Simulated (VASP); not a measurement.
# Sr3BiN (Pm-3m) in VASP: notebook

Sr3BiN is run at these levels: r2SCAN; tasks: single point.

Everything below comes from runs of VASP 6.6.1. Logs are shortened: lines on timing, memory, paths and dates and some standing lists are left out, and cuts for length are marked.

**1. The cell of the first run**

Symmetry: Pm-3m, No. 221, cubic system. Conventional cell: a = 5.235 Å, b = 5.235 Å, c = 5.235 Å, α = 90.00°, β = 90.00°, γ = 90.00°. Within 3.5 Å of Sr (site symmetry 4/mmm) lie 2 N at 2.62 Å. Within 4.9 Å of Bi (site symmetry m-3m) lie 12 Sr at 3.70 Å and 8 N at 4.53 Å. Within 3.5 Å of N (site symmetry m-3m) lie 6 Sr at 2.62 Å.

**2. Single point, r2SCAN**

The input, POSCAR:

```
Sr3BiN
1.0
    5.2349400000      0.0000000000      0.0000000000
    0.0000000000      5.2349400000      0.0000000000
    0.0000000000      0.0000000000      5.2349400000
Sr Bi N
3 1 1
Direct
    0.5000000000      0.5000000000      0.0000000000
    0.0000000000      0.5000000000      0.5000000000
    0.5000000000      0.0000000000      0.5000000000
    0.0000000000      0.0000000000      0.0000000000
    0.5000000000      0.5000000000      0.5000000000
```

The input, INCAR.step1:

```
SYSTEM = Sr3BiN
PREC     = Accurate       ! precision mode
ENCUT    = 520            ! plane-wave cutoff, eV
ISMEAR   = 1              ! smearing method
SIGMA    = 0.05           ! smearing width, eV
LREAL    = .False.        ! projectors in reciprocal space
LASPH    = .True.         ! aspherical terms in the spheres
NELM     = 80             ! most SCF steps
NBANDS   = 33             ! bands
GGA      = PE             ! functional
ALGO     = Normal         ! electronic algorithm
EDIFF    = 1E-4           ! SCF threshold, eV
LWAVE    = .True.         ! write WAVECAR
LCHARG   = .False.        ! write CHGCAR
```

The input, INCAR.step2:

```
SYSTEM = Sr3BiN
PREC     = Accurate       ! precision mode
ENCUT    = 520            ! plane-wave cutoff, eV
EDIFF    = 1E-7           ! SCF threshold, eV
ISMEAR   = 1              ! smearing method
SIGMA    = 0.05           ! smearing width, eV
LREAL    = .False.        ! projectors in reciprocal space
LASPH    = .True.         ! aspherical terms in the spheres
NELM     = 80             ! most SCF steps
ALGO     = Normal         ! electronic algorithm
ISIF     = 2              ! what is computed and relaxed
LWAVE    = .False.        ! write WAVECAR
LCHARG   = .False.        ! write CHGCAR
METAGGA  = R2SCAN         ! meta-GGA
LMIXTAU  = .True.       
NBANDS   = 33             ! bands
ISTART   = 1
```

The input, KPOINTS:

```
Automatic mesh
0
Gamma
  5 5 5
  0 0 0
```

Potentials or basis: VASP PAW PBE potentials, release 64 (Sr_sv, Bi_d, N).

Command:

```bash
$ cat potpaw_PBE.64/Sr_sv/POTCAR potpaw_PBE.64/Bi_d/POTCAR potpaw_PBE.64/N/POTCAR > POTCAR
$ cp INCAR.step1 INCAR
$ mpirun -np 1 vasp_std > vasp.out
$ cp INCAR.step2 INCAR
$ mpirun -np 1 vasp_std > vasp.out
```

OUTCAR:

```text
SYSTEM = Sr3BiN
   PREC = Accurate
   ENCUT = 520
   EDIFF = 1E-7
   ISMEAR = 1
   LREAL = .False.
   LASPH = .True.
   NELM = 80
   ISIF = 2
   METAGGA = R2SCAN
   ISTART = 1

 ion  position               nearest neighbor table
   1  0.500  0.500  0.000-   5 2.62   5 2.62   4 3.70   2 3.70   2 3.70   3 3.70   3 3.70   3 3.70
                             4 3.70   3 3.70   2 3.70   4 3.70   2 3.70   4 3.70
   2  0.000  0.500  0.500-   5 2.62   5 2.62   4 3.70   1 3.70   1 3.70   4 3.70   3 3.70   4 3.70
                             4 3.70   1 3.70   3 3.70   3 3.70   1 3.70   3 3.70
   3  0.500  0.000  0.500-   5 2.62   5 2.62   4 3.70   1 3.70   1 3.70   4 3.70   1 3.70   2 3.70
                             2 3.70   1 3.70   2 3.70   4 3.70   4 3.70   2 3.70
   4  0.000  0.000  0.000-   1 3.70   2 3.70   3 3.70   2 3.70   3 3.70   1 3.70   2 3.70   2 3.70
                             1 3.70   3 3.70   3 3.70   1 3.70
   5  0.500  0.500  0.500-   1 2.62   2 2.62   3 2.62   1 2.62   3 2.62   2 2.62

  LATTYP: Found a simple cubic cell.
 ALAT       =     5.2349400000

  Lattice vectors:

 A1 = (   5.2349400000,   0.0000000000,   0.0000000000)
 A2 = (   0.0000000000,   5.2349400000,   0.0000000000)
 A3 = (   0.0000000000,   0.0000000000,   5.2349400000)

Analysis of symmetry for initial positions (statically):
=====================================================================
 Subroutine PRICEL returns:
 Original cell was already a primitive cell.

 Routine SETGRP: Setting up the symmetry group for a
 simple cubic supercell.

 Subroutine GETGRP returns: Found 48 space group operations
 (whereof 48 operations were pure point group operations)
 out of a pool of 48 trial point group operations.

The static configuration has the point symmetry O_h .

Analysis of symmetry for dynamics (positions and initial velocities):
=====================================================================
 Subroutine PRICEL returns:
 Original cell was already a primitive cell.

 Routine SETGRP: Setting up the symmetry group for a
 simple cubic supercell.

 Subroutine GETGRP returns: Found 48 space group operations
 (whereof 48 operations were pure point group operations)
 out of a pool of 48 trial point group operations.

The dynamic configuration has the point symmetry O_h .

 Subroutine INISYM returns: Found 48 space group operations
 (whereof 48 operations are pure point group operations),
 and found     1 'primitive' translations

----------------------------------------------------------------------------------------

                                     Primitive cell

  volume of cell :     143.4614

  direct lattice vectors                    reciprocal lattice vectors
     5.234940000  0.000000000  0.000000000     0.191024157  0.000000000  0.000000000
     0.000000000  5.234940000  0.000000000     0.000000000  0.191024157  0.000000000
     0.000000000  0.000000000  5.234940000     0.000000000  0.000000000  0.191024157

  length of vectors
     5.234940000  5.234940000  5.234940000     0.191024157  0.191024157  0.191024157

  position of ions in fractional coordinates (direct lattice)
     0.500000000  0.500000000  0.000000000
     0.000000000  0.500000000  0.500000000
     0.500000000  0.000000000  0.500000000
     0.000000000  0.000000000  0.000000000
     0.500000000  0.500000000  0.500000000

  ion indices of the primitive-cell ions
   primitive index   ion index
                 1           1
                 2           2
                 3           3
                 4           4
                 5           5

----------------------------------------------------------------------------------------

 KPOINTS: Automatic mesh

Automatic generation of k-mesh.
 Grid dimensions read from file:
 generate k-points for:    5    5    5

 Generating k-lattice:

  Cartesian coordinates                     Fractional coordinates (reciprocal lattice)
     0.038204831  0.000000000  0.000000000     0.200000000  0.000000000  0.000000000
     0.000000000  0.038204831  0.000000000     0.000000000  0.200000000  0.000000000
     0.000000000  0.000000000  0.038204831     0.000000000  0.000000000  0.200000000

  Length of vectors
     0.038204831  0.038204831  0.038204831

  Shift w.r.t. Gamma in fractional coordinates (k-lattice)
     0.000000000  0.000000000  0.000000000

 Subroutine IBZKPT returns following result:
 ===========================================

 Found     10 irreducible k-points:

 Following reciprocal coordinates:
            Coordinates               Weight
  0.000000  0.000000  0.000000      1.000000
  0.200000  0.000000  0.000000      6.000000
  0.400000  0.000000  0.000000      6.000000
  0.200000  0.200000  0.000000     12.000000
  0.400000  0.200000  0.000000     24.000000
  0.400000  0.400000  0.000000     12.000000
  0.200000  0.200000  0.200000      8.000000
  0.400000  0.200000  0.200000     24.000000
  0.400000  0.400000  0.200000     24.000000
  0.400000  0.400000  0.400000      8.000000
   k-points           NKPTS =     10   k-points in BZ     NKDIM =     10   number of bands    NBANDS=     33
   number of dos      NEDOS =    301   number of ions     NIONS =      5
   total plane-waves  NPLWV =  64000
   dimension x,y,z NGX =    40 NGY =   40 NGZ =   40
   dimension x,y,z NGXF=    80 NGYF=   80 NGZF=   80
   ions per type =               3   1   1
   NGX,Y,Z   is equivalent  to a cutoff of  12.70, 12.70, 12.70 a.u.
   NGXF,Y,Z  is equivalent  to a cutoff of  25.41, 25.41, 25.41 a.u.
 SYSTEM =  Sr3BiN
   PREC   = accura    normal or accurate (medium, high low for compatibility)
   ISTART =      1    job   : 0-new  1-cont  2-samecut
   ICHARG =      0    charge: 1-file 2-atom 10-const
   ISPIN  =      1    spin polarized calculation?
   LNONCOLLINEAR =      F non collinear calculations
   LSORBIT =      F    spin-orbit coupling
   LASPH  =      T    aspherical Exc in radial PAW
   ENCUT  =  520.0 eV  38.22 Ry    6.18 a.u.   9.73  9.73  9.73*2*pi/ulx,y,z
   NELM   =     80;   NELMIN=  2; NELMDL=  0     # of ELM steps
   EDIFF  = 0.1E-06   stopping-criterion for ELM
   LREAL  =      F    real-space projection
   EDIFFG = 0.1E-05   stopping-criterion for IOM
   NSW    =      0    number of steps for IOM
   IBRION =     -1    ionic relax: 0-MD 1-quasi-New 2-CG
   NFREE  =      0    steps in history (QN), initial steepest desc. (CG)
   ISIF   =      2    stress and relaxation
   ISYM   =      2    0-nonsym 1-usesym 2-fastsym
   POTIM  = 0.5000    time-step for ionic-motion
   TEBEG  =    0.0;   TEEND  =   0.0 temperature during run
   PSTRESS=    0.0 pullay stress
   NELECT =      50.0000    total number of electrons
   NUPDOWN=      -1.0000    fix difference up-down
   EMIN   =  10.00;   EMAX   =-10.00  energy-range for DOS
   EFERMI =   0.00;   METHOD = LEGACY
   ISMEAR =     1;   SIGMA  =   0.05  broadening in eV -4-tet -1-fermi 0-gaus
   EFERMI_NEDOS =   21; number of points for ismear=-14 and -15
   IALGO  =     38    algorithm
   IMIX   =      4    mixing-type and parameters
     AMIX     =   0.40;   BMIX     =  1.00
     AMIX_MAG =   1.60;   BMIX_MAG =  1.00
  volume/ion in A,a.u.               =      28.69       193.63
  Fermi-wavevector in a.u.,A,eV,Ry     =   1.152090  2.177135 18.059172  1.327312
  Thomas-Fermi vector in A             =   2.288743
   LORBIT       =      0    0 simple, 1 ext, 2 COOP (PROOUT), +10 PAW based schemes
   METAGGA = R2SCAN    functional components
   LHFCALC =     F    Hartree Fock is set to
   AEXX    =    0.0000 exact exchange contribution
   IVDW    =     0    specifies the selected vdW correction
   LEPSILON=     F    determine dielectric tensor
   LRPA    =     F    only Hartree local field effects (RPA)
 non-spin polarized calculation
 Methfessel and Paxton  Order N= 1 SIGMA  =   0.05
  energy-cutoff  :      520.00
  volume of cell :      143.46
 maximum number of plane-waves:      3887
 NGX is ok and might be reduce to    40
   NGX = 19   NGY = 19   NGZ = 19

 number of electron      49.9999994 magnetization

 Free energy of the ion-electron system (eV)
  ---------------------------------------------------
  ext. energy  EPLUGINS =         0.00000000
  ---------------------------------------------------
  free energy    TOTEN  =      -118.33176423 eV

  energy without entropy =     -118.33183380  energy(sigma->0) =     -118.33178742

 E-fermi :   3.7587     XC(G=0):  -9.6690

 val. band max:        3.7165762532   @ k =   0.0000   0.0000   0.0000
 cond. band min:       4.2955211456   @ k =   0.0000   0.0000   0.0000
 fundamental gap:      0.5789448924
 Fermi energy:         3.7586703638

 k-point     1 :       0.0000    0.0000    0.0000
  band No.  band energies     occupation
      1     -32.8003      2.00000
      2     -32.7052      2.00000
      3     -32.7052      2.00000
      4     -18.5988      2.00000
      5     -18.5988      2.00000
      6     -18.5988      2.00000
[... 25 lines left out ...]
     32       8.5963      0.00000
     33       8.5963      0.00000

 k-point     2 :       0.2000    0.0000    0.0000
  band No.  band energies     occupation
      1     -32.7922      2.00000
      2     -32.7130      2.00000
      3     -32.7051      2.00000
      4     -18.5997      2.00000
      5     -18.5997      2.00000
      6     -18.5988      2.00000
[... 25 lines left out ...]
     32       8.1480      0.00000
     33       8.8496      0.00000
[... 250 lines left out ...]
     32       8.2048      0.00000
     33       8.3922      0.00000

 k-point    10 :       0.4000    0.4000    0.4000
  band No.  band energies     occupation
      1     -32.7419      2.00000
      2     -32.7328      2.00000
      3     -32.7328      2.00000
      4     -18.5994      2.00000
      5     -18.5994      2.00000
      6     -18.5994      2.00000
[... 25 lines left out ...]
     32       7.7672      0.00000
     33       8.9445      0.00000

------------------------ aborting loop because EDIFF is reached ----------------------------------------

  FORCE on cell =-STRESS in cart. coord.  units (eV):
  Direction    XX          YY          ZZ          XY          YZ          ZX
  --------------------------------------------------------------------------------------
  -------------------------------------------------------------------------------------
  Total       -0.1165878     -0.1165878     -0.1165878     -0.0000000      0.0000000     -0.0000000
  in kB       -1.3020531     -1.3020531     -1.3020531     -0.0000000      0.0000000     -0.0000000
  external PRESSURE =      -1.3020531 kB  Pullay stress =       0.0000000 kB

 VOLUME and BASIS-vectors are now :
 -----------------------------------------------------------------------------
  energy-cutoff  :      520.00
  volume of cell :      143.46
      direct lattice vectors                 reciprocal lattice vectors
     5.234940000  0.000000000  0.000000000     0.191024157  0.000000000  0.000000000
     0.000000000  5.234940000  0.000000000     0.000000000  0.191024157  0.000000000
     0.000000000  0.000000000  5.234940000     0.000000000  0.000000000  0.191024157

 POSITION                                       TOTAL-FORCE (eV/Angst)
 -----------------------------------------------------------------------------------
      2.61747      2.61747      0.00000         0.000000      0.000000      0.000000
      0.00000      2.61747      2.61747         0.000000      0.000000      0.000000
      2.61747      0.00000      2.61747         0.000000      0.000000      0.000000
      0.00000      0.00000      0.00000         0.000000      0.000000      0.000000
      2.61747      2.61747      2.61747         0.000000      0.000000      0.000000
 -----------------------------------------------------------------------------------
    total drift:                                0.000000      0.000000     -0.000000

  FREE ENERGIE OF THE ION-ELECTRON SYSTEM (eV)
  ---------------------------------------------------
  free  energy   TOTEN  =      -118.3317642265 eV

  energy  without entropy=     -118.3318338014  energy(sigma->0) =     -118.33178742
```

Run time: 2.8 min. Hardware: 1 thread of Intel Xeon Platinum 8259CL at 2.50GHz (Skylake/Cascade Lake), shared host; peak memory 0.28 GiB.

Results:

* Free energy: -118.3318 eV
* Pressure: -0.1 GPa
* Band gap on the k mesh: 0.58 eV

Levels at points of the mesh, in eV from the valence-band top:
```csv
k point,band 22,band 23,band 24,band 25,band 26,band 27,band 28,band 29
"(0.00, 0.00, 0.00)",-1.02,0.00,0.00,0.00,0.58,0.58,0.96,1.69
```

Caveat: the PAW data sets were made with another functional, which shifts forces and pressure a little; spin-orbit coupling is left out, which moves the levels of the heavy elements; an odd mesh through Γ misses points on the zone boundary, where band edges can lie.

**3. Single point, r2SCAN**

This run uses another cell than the first one, of 29.27 Å³/atom.

POSCAR: that of step 2 with these lines changed.

```diff
@@ -2,5 +2,5 @@
 1.0
-    5.2349400000      0.0000000000      0.0000000000
-    0.0000000000      5.2349400000      0.0000000000
-    0.0000000000      0.0000000000      5.2349400000
+    5.2696094872      0.0000000000      0.0000000000
+    0.0000000000      5.2696094872      0.0000000000
+    0.0000000000      0.0000000000      5.2696094872
 Sr Bi N
```

INCAR.step1: that of step 2 with these lines changed.

```diff
@@ -7,3 +7,3 @@
 LASPH    = .True.         ! aspherical terms in the spheres
-NELM     = 80             ! most SCF steps
+NELM     = 100            ! most SCF steps
 NBANDS   = 33             ! bands
```

INCAR.step2: that of step 2 with these lines changed.

```diff
@@ -3,3 +3,3 @@
 ENCUT    = 520            ! plane-wave cutoff, eV
-EDIFF    = 1E-7           ! SCF threshold, eV
+EDIFF    = 1E-6           ! SCF threshold, eV
 ISMEAR   = 1              ! smearing method
@@ -8,3 +8,3 @@
 LASPH    = .True.         ! aspherical terms in the spheres
-NELM     = 80             ! most SCF steps
+NELM     = 100            ! most SCF steps
 ALGO     = Normal         ! electronic algorithm
```

The input, KPOINTS:

```
regular mesh
0
Gamma
  5 5 5
  0 0 0
```

Potentials or basis: VASP PAW PBE potentials, release 64 (Sr_sv, Bi_d, N).

Command:

```bash
$ cat potpaw_PBE.64/Sr_sv/POTCAR potpaw_PBE.64/Bi_d/POTCAR potpaw_PBE.64/N/POTCAR > POTCAR
$ cp INCAR.step1 INCAR
$ mpirun -np 1 vasp_std > vasp.out
$ cp INCAR.step2 INCAR
$ mpirun -np 1 vasp_std > vasp.out
```

OUTCAR:

```text
SYSTEM = Sr3BiN
   PREC = Accurate
   ENCUT = 520
   EDIFF = 1E-6
   ISMEAR = 1
   LREAL = .False.
   LASPH = .True.
   NELM = 100
   ISIF = 2
   METAGGA = R2SCAN
   ISTART = 1

 ion  position               nearest neighbor table
   1  0.500  0.500  0.000-   5 2.63   5 2.63   4 3.73   2 3.73   2 3.73   3 3.73   3 3.73   3 3.73
                             4 3.73   3 3.73   2 3.73   4 3.73   2 3.73   4 3.73
[... 554 lines left out ...]
  --------------------------------------------------------------------------------------
  -------------------------------------------------------------------------------------
  Total       -0.9371409     -0.9371409     -0.9371409     -0.0000000      0.0000000     -0.0000000
  in kB      -10.2607750    -10.2607750    -10.2607750     -0.0000000      0.0000000     -0.0000000
  external PRESSURE =     -10.2607750 kB  Pullay stress =       0.0000000 kB

 VOLUME and BASIS-vectors are now :
 -----------------------------------------------------------------------------
  energy-cutoff  :      520.00
  volume of cell :      146.33
      direct lattice vectors                 reciprocal lattice vectors
     5.269609487  0.000000000  0.000000000     0.189767383  0.000000000  0.000000000
     0.000000000  5.269609487  0.000000000     0.000000000  0.189767383  0.000000000
     0.000000000  0.000000000  5.269609487     0.000000000  0.000000000  0.189767383

 POSITION                                       TOTAL-FORCE (eV/Angst)
 -----------------------------------------------------------------------------------
      2.63480      2.63480      0.00000         0.000000      0.000000      0.000000
      0.00000      2.63480      2.63480         0.000000      0.000000      0.000000
      2.63480      0.00000      2.63480         0.000000      0.000000      0.000000
      0.00000      0.00000      0.00000         0.000000      0.000000      0.000000
      2.63480      2.63480      2.63480         0.000000      0.000000      0.000000
 -----------------------------------------------------------------------------------
    total drift:                                0.000000      0.000000     -0.000000

  FREE ENERGIE OF THE ION-ELECTRON SYSTEM (eV)
  ---------------------------------------------------
  free  energy   TOTEN  =      -118.3222042060 eV

  energy  without entropy=     -118.3222737808  energy(sigma->0) =     -118.32222740
```

OUTCAR.step1:

```text
SYSTEM = Sr3BiN
   PREC = Accurate
   ENCUT = 520
   ISMEAR = 1
   LREAL = .False.
   LASPH = .True.
[... 580 lines left out ...]
      2.63480      0.00000      2.63480         0.000000      0.000000      0.000000
      0.00000      0.00000      0.00000         0.000000      0.000000      0.000000
      2.63480      2.63480      2.63480         0.000000      0.000000      0.000000
 -----------------------------------------------------------------------------------
    total drift:                               -0.000000      0.000000     -0.000000

  FREE ENERGIE OF THE ION-ELECTRON SYSTEM (eV)
  ---------------------------------------------------
  free  energy   TOTEN  =       -21.4883265481 eV

  energy  without entropy=      -21.4883961229  energy(sigma->0) =      -21.48834974
```

It took 2.6 min on 1 thread of Intel Xeon Platinum 8259CL at 2.50GHz (Skylake/Cascade Lake), shared host; peak memory 0.27 GiB.

What came out:

```
Free energy            : -118.3222 eV
Pressure               : -1.0 GPa
Band gap on the k mesh : 0.61 eV
```

Caveat: the PAW data sets were made with another functional, which shifts forces and pressure a little; spin-orbit coupling is left out, which moves the levels of the heavy elements; an odd mesh through Γ misses points on the zone boundary, where band edges can lie.
